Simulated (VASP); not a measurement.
# VGe3 with PBE + rVV10 + U: from relaxation to properties, part 2 of 7

Aim: relax VGe3, then compute properties on the relaxed cell. The start is a cell from a database of measured crystal structures.

VASP 6.6.1; PBE with rVV10, DFT+U (V d 4 eV), spin-polarised from a ferromagnetic start; plane waves and PAW (Ge_d, V_sv).

So far: The starting structure; Relaxing cell and atoms (PBE + rVV10 + U).

The database entry behind the starting cell is an old determination (1944), so it need not match the best structure at ambient conditions.

**2. Relaxing cell and atoms (PBE + rVV10 + U) (continued)**

Parts of OUTCAR (step 2):

```text
ion  position               nearest neighbor table
   1  0.000  0.500  0.250-   2 2.38   2 2.38   8 2.67   7 2.67   8 2.67   7 2.67   4 2.92   5 2.92
                             4 2.92   6 2.92   6 2.92   3 2.92   5 2.92   3 2.92
   2  0.000  0.500  0.750-   1 2.38   1 2.38   8 2.67   7 2.67   8 2.67   7 2.67   4 2.92   5 2.92
                             4 2.92   6 2.92   6 2.92   3 2.92   5 2.92   3 2.92
   3  0.500  0.250  0.000-   5 2.38   5 2.38   8 2.67   7 2.67   7 2.67   8 2.67   4 2.92   4 2.92
                             6 2.92   1 2.92   6 2.92   1 2.92   2 2.92   2 2.92
   4  0.750  0.000  0.500-   6 2.38   6 2.38   8 2.67   8 2.67   7 2.67   7 2.67   3 2.92   3 2.92
                             5 2.92   5 2.92   1 2.92   2 2.92   1 2.92   2 2.92
   5  0.500  0.750  0.000-   3 2.38   3 2.38   8 2.67   7 2.67   7 2.67   8 2.67   1 2.92   4 2.92
                             6 2.92   4 2.92   6 2.92   1 2.92   2 2.92   2 2.92
   6  0.250  0.000  0.500-   4 2.38   4 2.38   8 2.67   8 2.67   7 2.67   7 2.67   3 2.92   3 2.92
                             5 2.92   1 2.92   1 2.92   2 2.92   5 2.92   2 2.92
   7  0.500  0.500  0.500-   1 2.67   2 2.67   3 2.67   4 2.67   5 2.67   6 2.67   3 2.67   5 2.67
                             4 2.67   6 2.67   1 2.67   2 2.67
   8  0.000  0.000  0.000-   1 2.67   2 2.67   3 2.67   4 2.67   5 2.67   6 2.67   4 2.67   6 2.67
                             1 2.67   2 2.67   3 2.67   5 2.67

  LATTYP: Found a simple cubic cell.
 ALAT       =     4.7680000000

 Subroutine GETGRP returns: Found 48 space group operations
 (whereof 24 operations were pure point group operations)

The static configuration has the point symmetry T_h .
 The point group associated with its full space group is O_h .

 Found     10 irreducible k-points:

   k-points           NKPTS =     10   k-points in BZ     NKDIM =     10   number of bands    NBANDS=     72

   dimension x,y,z NGX =    32 NGY =   32 NGZ =   32
   dimension x,y,z NGXF=    64 NGYF=   64 NGZF=   64

   ENCUT  =  410.0 eV  30.13 Ry    5.49 a.u.   7.87  7.87  7.87*2*pi/ulx,y,z

   NELECT =     110.0000    total number of electrons

 k-points in reciprocal lattice and weights: Automatic mesh
   0.00000000  0.00000000  0.00000000       0.016
   0.25000000  0.00000000  0.00000000       0.094
   0.50000000  0.00000000  0.00000000       0.047
   0.25000000  0.25000000  0.00000000       0.188
   0.50000000  0.25000000  0.00000000       0.188
   0.50000000  0.50000000  0.00000000       0.047
   0.25000000  0.25000000  0.25000000       0.125
   0.50000000  0.25000000  0.25000000       0.188
   0.50000000  0.50000000  0.25000000       0.094
   0.50000000  0.50000000  0.50000000       0.016

atom =   7  type =  2  l = 2

 onsite density matrix

spin component  1

  0.7403 -0.0000 -0.0000  0.0000 -0.0000
 -0.0000  0.7403  0.0000 -0.0000  0.0000
 -0.0000  0.0000  0.2679  0.0000  0.0000
  0.0000 -0.0000  0.0000  0.7403  0.0000
 -0.0000  0.0000  0.0000  0.0000  0.2679

spin component  2

  0.0425  0.0000  0.0000  0.0000  0.0000
  0.0000  0.0425  0.0000  0.0000 -0.0000
  0.0000  0.0000  0.0714 -0.0000 -0.0000
  0.0000  0.0000 -0.0000  0.0425 -0.0000
  0.0000 -0.0000 -0.0000 -0.0000  0.0714

 occupancies and eigenvectors

  o =  0.0425  v =  0.0000  0.0000  0.0000  0.0000  0.0000  1.0000  0.0000  0.0000  0.0000  0.0000      0.0000  0.0000  0.0000  0.0000  0.0000  0.0000  0.0000  0.0000  0.0000  0.0000
  o =  0.0425  v =  0.0000  0.0000  0.0000  0.0000  0.0000  0.0000 -0.0166  0.0000  0.9999  0.0000      0.0000  0.0000  0.0000  0.0000  0.0000  0.0000  0.0000  0.0000  0.0000  0.0000
  o =  0.0425  v =  0.0000  0.0000  0.0000  0.0000  0.0000  0.0000  0.9999  0.0000  0.0166 -0.0000      0.0000  0.0000  0.0000  0.0000  0.0000  0.0000  0.0000  0.0000  0.0000  0.0000
  o =  0.0714  v =  0.0000  0.0000  0.0000  0.0000  0.0000  0.0000  0.0000 -0.9995  0.0000 -0.0321      0.0000  0.0000  0.0000  0.0000  0.0000  0.0000  0.0000  0.0000  0.0000  0.0000
  o =  0.0714  v =  0.0000  0.0000  0.0000  0.0000  0.0000  0.0000  0.0000 -0.0321 -0.0000  0.9995      0.0000  0.0000  0.0000  0.0000  0.0000  0.0000  0.0000  0.0000  0.0000  0.0000
  o =  0.2679  v =  0.0000 -0.0000 -0.9970  0.0000 -0.0774  0.0000  0.0000  0.0000  0.0000  0.0000      0.0000  0.0000  0.0000  0.0000  0.0000  0.0000  0.0000  0.0000  0.0000  0.0000
  o =  0.2679  v =  0.0000 -0.0000 -0.0774 -0.0000  0.9970  0.0000  0.0000  0.0000  0.0000  0.0000      0.0000  0.0000  0.0000  0.0000  0.0000  0.0000  0.0000  0.0000  0.0000  0.0000
  o =  0.7403  v =  0.0000  0.9774 -0.0000 -0.2114  0.0000  0.0000  0.0000  0.0000  0.0000  0.0000      0.0000  0.0000  0.0000  0.0000  0.0000  0.0000  0.0000  0.0000  0.0000  0.0000
  o =  0.7403  v =  1.0000  0.0000  0.0000  0.0000  0.0000  0.0000  0.0000  0.0000  0.0000  0.0000      0.0000  0.0000  0.0000  0.0000  0.0000  0.0000  0.0000  0.0000  0.0000  0.0000
  o =  0.7403  v =  0.0000 -0.2114  0.0000 -0.9774 -0.0000  0.0000  0.0000  0.0000  0.0000  0.0000      0.0000  0.0000  0.0000  0.0000  0.0000  0.0000  0.0000  0.0000  0.0000  0.0000

atom =   8  type =  2  l = 2

 onsite density matrix

spin component  1

  0.7403  0.0000  0.0000 -0.0000 -0.0000
  0.0000  0.7403  0.0000 -0.0000 -0.0000
  0.0000  0.0000  0.2679  0.0000  0.0000
 -0.0000 -0.0000  0.0000  0.7403 -0.0000
 -0.0000 -0.0000  0.0000 -0.0000  0.2679

spin component  2

  0.0425  0.0000  0.0000  0.0000 -0.0000
  0.0000  0.0425 -0.0000  0.0000  0.0000
  0.0000 -0.0000  0.0714  0.0000  0.0000
  0.0000  0.0000  0.0000  0.0425  0.0000
 -0.0000  0.0000  0.0000  0.0000  0.0714

 occupancies and eigenvectors

  o =  0.0425  v =  0.0000  0.0000  0.0000  0.0000  0.0000  0.0000 -0.9975  0.0000 -0.0704  0.0000      0.0000  0.0000  0.0000  0.0000  0.0000  0.0000  0.0000  0.0000  0.0000  0.0000
  o =  0.0425  v =  0.0000  0.0000  0.0000  0.0000  0.0000  1.0000  0.0000  0.0000  0.0000  0.0000      0.0000  0.0000  0.0000  0.0000  0.0000  0.0000  0.0000  0.0000  0.0000  0.0000
  o =  0.0425  v =  0.0000  0.0000  0.0000  0.0000  0.0000  0.0000  0.0704  0.0000 -0.9975  0.0000      0.0000  0.0000  0.0000  0.0000  0.0000  0.0000  0.0000  0.0000  0.0000  0.0000
  o =  0.0714  v =  0.0000  0.0000  0.0000  0.0000  0.0000  0.0000 -0.0000  0.1419 -0.0000 -0.9899      0.0000  0.0000  0.0000  0.0000  0.0000  0.0000  0.0000  0.0000  0.0000  0.0000
  o =  0.0714  v =  0.0000  0.0000  0.0000  0.0000  0.0000  0.0000  0.0000  0.9899  0.0000  0.1419      0.0000  0.0000  0.0000  0.0000  0.0000  0.0000  0.0000  0.0000  0.0000  0.0000
  o =  0.2679  v =  0.0000 -0.0000 -0.0476  0.0000  0.9989  0.0000  0.0000  0.0000  0.0000  0.0000      0.0000  0.0000  0.0000  0.0000  0.0000  0.0000  0.0000  0.0000  0.0000  0.0000
  o =  0.2679  v =  0.0000  0.0000  0.9989 -0.0000  0.0476  0.0000  0.0000  0.0000  0.0000  0.0000      0.0000  0.0000  0.0000  0.0000  0.0000  0.0000  0.0000  0.0000  0.0000  0.0000
  o =  0.7403  v =  0.0000 -0.8642 -0.0000 -0.5032 -0.0000  0.0000  0.0000  0.0000  0.0000  0.0000      0.0000  0.0000  0.0000  0.0000  0.0000  0.0000  0.0000  0.0000  0.0000  0.0000
  o =  0.7403  v =  1.0000  0.0000  0.0000  0.0000  0.0000  0.0000  0.0000  0.0000  0.0000  0.0000      0.0000  0.0000  0.0000  0.0000  0.0000  0.0000  0.0000  0.0000  0.0000  0.0000
  o =  0.7403  v =  0.0000  0.5032 -0.0000 -0.8642  0.0000  0.0000  0.0000  0.0000  0.0000  0.0000      0.0000  0.0000  0.0000  0.0000  0.0000  0.0000  0.0000  0.0000  0.0000  0.0000

 average (electrostatic) potential at core
       1 -71.7680       2 -71.7680       3 -71.7680       4 -71.7680       5 -71.7680
       6 -71.7680       7 -72.8397       8 -72.8397

 E-fermi :   7.4215

 spin component 1
 k-point     1 :       0.0000    0.0000    0.0000
  band No.  band energies     occupation
    ...
     52       4.8310      1.00000
     53       4.8310      1.00000
     54       5.4389      1.00000
     55       5.4389      1.00000
     56       5.4391      1.00000
     57       7.9350      0.00003
     58       7.9350      0.00003
     59       7.9350      0.00003
     60       8.6791      0.00000
     61       8.6791      0.00000
    ...

 k-point     2 :       0.2500    0.0000    0.0000
  band No.  band energies     occupation
    ...
     55       5.9816      1.00000
     56       6.4497      1.00000
     57       6.7749      1.00000
     58       7.1911      0.99013
     59       7.1912      0.99012
     60       8.7110      0.00000
     61       8.7843      0.00000
     62       8.9223      0.00000
     63       9.5118      0.00000
     64       9.7770      0.00000
    ...

 k-point     3 :       0.5000    0.0000    0.0000
  band No.  band energies     occupation
    ...
     54       6.0898      1.00000
     55       6.1287      1.00000
     56       6.1289      1.00000
     57       7.2166      0.98367
     58       7.2166      0.98366
     59       8.3891      0.00000
     60       8.3891      0.00000
     61       9.1298      0.00000
     62       9.1299      0.00000
     63       9.5565      0.00000
    ...

 k-point     4 :       0.2500    0.2500    0.0000
  band No.  band energies     occupation
    ...
     54       5.7746      1.00000
     55       6.2131      1.00000
     56       6.4220      1.00000
     57       6.6538      1.00000
     58       6.9134      0.99996
     59       7.6045      0.02510
     60       8.5634      0.00000
     61       8.6444      0.00000
     62       8.9638      0.00000
     63       8.9676      0.00000
    ...

 k-point     5 :       0.5000    0.2500    0.0000
  band No.  band energies     occupation
    ...
     54       5.8942      1.00000
     55       5.9630      1.00000
     56       6.0024      1.00000
     57       6.9368      0.99994
     58       7.3323      0.85622
     59       8.1799      0.00000
     60       8.2330      0.00000
     61       8.7954      0.00000
     62       8.8906      0.00000
     63       9.5121      0.00000
    ...

 k-point     6 :       0.5000    0.5000    0.0000
  band No.  band energies     occupation
    ...
     53       5.6328      1.00000
     54       5.7167      1.00000
     55       6.2683      1.00000
     56       6.2683      1.00000
     57       6.8354      0.99999
     58       7.8034      0.00048
     59       7.8526      0.00018
     60       8.6657      0.00000
     61       8.6657      0.00000
     62       9.1146      0.00000
    ...

  Total        0.0653066      0.0653066      0.0653066      0.0000000      0.0000000      0.0000000
  in kB        0.7377701      0.7377701      0.7377701      0.0000000      0.0000000      0.0000000
  external PRESSURE =       0.7377701 kB  Pullay stress =       0.0000000 kB

  energy-cutoff  :      410.00
  volume of cell :      141.82
      direct lattice vectors                 reciprocal lattice vectors
     5.214935732  0.000000000  0.000000000     0.191756917  0.000000000 -0.000000000
    -0.000000000  5.214935732  0.000000000    -0.000000000  0.191756917 -0.000000000
     0.000000000  0.000000000  5.214935732    -0.000000000 -0.000000000  0.191756917

 POSITION                                       TOTAL-FORCE (eV/Angst)
 -----------------------------------------------------------------------------------
     -0.00000      2.60747      1.30373         0.000000     -0.000000      0.000000
      0.00000      2.60747      3.91120         0.000000      0.000000     -0.000000
      2.60747      1.30373      0.00000        -0.000000      0.000000      0.000000
      3.91120      0.00000      2.60747         0.000000     -0.000000      0.000000
      2.60747      3.91120      0.00000        -0.000000      0.000000     -0.000000
      1.30373      0.00000      2.60747        -0.000000     -0.000000     -0.000000
      2.60747      2.60747      2.60747         0.000000      0.000000     -0.000000
      0.00000      0.00000      0.00000         0.000000      0.000000     -0.000000
 -----------------------------------------------------------------------------------
    total drift:                                0.000000     -0.000000      0.000000

  FREE ENERGIE OF THE ION-ELECTRON SYSTEM (eV)
  ---------------------------------------------------
  free  energy   TOTEN  =       -33.6651609859 eV

  energy  without entropy=      -33.6407659596  energy(sigma->0) =      -33.65296347

 reached required accuracy - stopping structural energy minimisation

 total charge
# of ion       s       p       d       tot
------------------------------------------
    1        1.227   1.014  10.029  12.270
    2        1.227   1.014  10.029  12.270
    3        1.227   1.014  10.029  12.270
    4        1.227   1.014  10.029  12.270
    5        1.227   1.014  10.029  12.270
    6        1.227   1.014  10.029  12.270
    7        2.196   6.115   3.006  11.317
    8        2.196   6.115   3.006  11.317
--------------------------------------------------
tot         11.753  18.315  66.186  96.254

 magnetization (x)
# of ion       s       p       d       tot
------------------------------------------
    1        0.001  -0.031   0.004  -0.026
    2        0.001  -0.031   0.004  -0.026
    3        0.001  -0.031   0.004  -0.026
    4        0.001  -0.031   0.004  -0.026
    5        0.001  -0.031   0.004  -0.026
    6        0.001  -0.031   0.004  -0.026
    7        0.031   0.034   2.474   2.540
    8        0.031   0.034   2.474   2.540
--------------------------------------------------
tot          0.066  -0.117   4.975   4.923

[... 6 further parts left out ...]
```

CONTCAR:

```
VGe3
   1.00000000000000
     5.2149357319683149    0.0000000000000000    0.0000000000000000
    -0.0000000000000000    5.2149357319683149    0.0000000000000000
     0.0000000000000000    0.0000000000000000    5.2149357319683149
  Ge              V
     6     2
Direct
     0.0000000000000000    0.5000000000000000    0.2500000000000000
     0.0000000000000000    0.5000000000000000    0.7500000000000000
     0.5000000000000000    0.2500000000000000    0.0000000000000000
     0.7500000000000000    0.0000000000000000    0.5000000000000000
     0.5000000000000000    0.7500000000000000    0.0000000000000000
     0.2500000000000000    0.0000000000000000    0.5000000000000000
     0.5000000000000000    0.5000000000000000    0.5000000000000000
     0.0000000000000000    0.0000000000000000    0.0000000000000000
```

The magnetic state follows from one typed start and may not be the lowest. The k-mesh is coarse for a metal. A U on the itinerant d states of such a compound is hard to justify; it moves the bands at the Fermi level and favours large moments. After so large a change of volume the plane waves of the start cell no longer fit, so the final stress carries a basis-set error. The run keeps the 48 symmetry operations of its start, so it cannot find a distortion of lower symmetry.

Step by step:

```
step  energy less that of the first step (eV)  largest force (eV/Å)  pressure (GPa)  volume (Å³)
   1                                   0.0000                0.0000           33.08       108.39
   2                                  -2.3013                0.0000           -6.01       158.46
   3                                  -2.6524                0.0000            0.66       140.63
   4                                  -2.6547                0.0000           -0.16       142.16
   5                                  -2.6545                0.0000            0.28       141.42
   6                                  -2.6545                0.0000            0.24       141.43
   7                                  -2.6546                0.0000            0.14       141.45
   8                                  -2.6546                0.0000            0.21       141.45
   9                                  -2.6546                0.0000            0.22       141.45
  10                                  -2.6546                0.0000            0.22       141.45
  11                                  -2.6546                0.0000            0.23       141.45
  12                                  -2.6546                0.0000            0.21       141.46
  13                                  -2.6546                0.0000            0.21       141.47
  14                                  -2.6546                0.0000            0.18       141.49
  15                                  -2.6547                0.0000            0.13       141.54
  16                                  -2.6548                0.0000            0.15       141.63
  17                                  -2.6548                0.0000            0.07       141.82
```

```
conventional cell, symmetrised  before  after   change
                         a (Å)   4.768  5.215   +9.4 %
                         b (Å)   4.768  5.215   +9.4 %
                         c (Å)   4.768  5.215   +9.4 %
              volume (Å³/atom)   13.55  17.73  +30.8 %
```

The relaxed structure:

```xyz
8
Lattice="5.2149 0.0000 0.0000 0.0000 5.2149 0.0000 0.0000 0.0000 5.2149" Properties=species:S:1:pos:R:3 pbc="T T T"
Ge    0.0000    2.6075    1.3037
Ge    0.0000    2.6075    3.9112
Ge    2.6075    1.3037    0.0000
Ge    3.9112    0.0000    2.6075
Ge    2.6075    3.9112    0.0000
Ge    1.3037    0.0000    2.6075
V     2.6075    2.6075    2.6075
V     0.0000    0.0000    0.0000
```

This step gave:

- electrons: 110
- bands: 72
- irreducible k-points: 10
- symmetry operations: 48
- free energy (TOTEN): -33.67 eV
- energy at zero smearing: -33.65 eV
- Fermi energy: 7.421 eV
- pressure: 0.07378 GPa
- moment of the cell, from the last line of the log: 5.505 μB
- metallic: yes
- SCF cycles over all ionic steps: 165

Spin moment in the PAW sphere by atom:

```
atom  spin moment in the PAW sphere (μB)
 Ge1                               -0.03
 Ge2                               -0.03
 Ge3                               -0.03
 Ge4                               -0.03
 Ge5                               -0.03
 Ge6                               -0.03
  V7                                2.54
  V8                                2.54
```

It ends with forces that vanish by symmetry and a pressure of 0.07 GPa. The volume lies +30.8 % from that of the database's start. That is far more than a functional's usual error.

Wall times in the study that this comes from, which may hold more runs than are used here (VASP, PBE+U+rVV10, spin-polarised, VGe3, 8 atoms, k-mesh 4×4×4, cutoff 410 eV), all on 4 MPI ranks of AMD EPYC 7R43 (Zen 3), shared host:

| run | runs | wall time |
| --- | --- | --- |
| cell relaxation | 2 | 14 to 44 min each |
| SCF | 1 | 4.5 min |
| SCF and bands | 1 | 18 min |

(Continued in part 3 of 7.)

[Lines on the potential files, build, host, timing and source positions are cut from VASP's logs without a mark.]

[Logs are printed without paths, hosts, clocks, repeated set-up lines and the standing remarks that a program may print on its own settings, such as how far it seeks lower states.]

[Hosts, paths, dates, database ids (printed as entryN), source tags and the programs' standing remarks are cut or masked in the printed files.]

[A measured line is paired with the nearest computed mode of its activity, which favours agreement.]

[In band tables of VASP the shares of atoms and orbitals are scaled to a sum of 1 inside the atoms' spheres.]
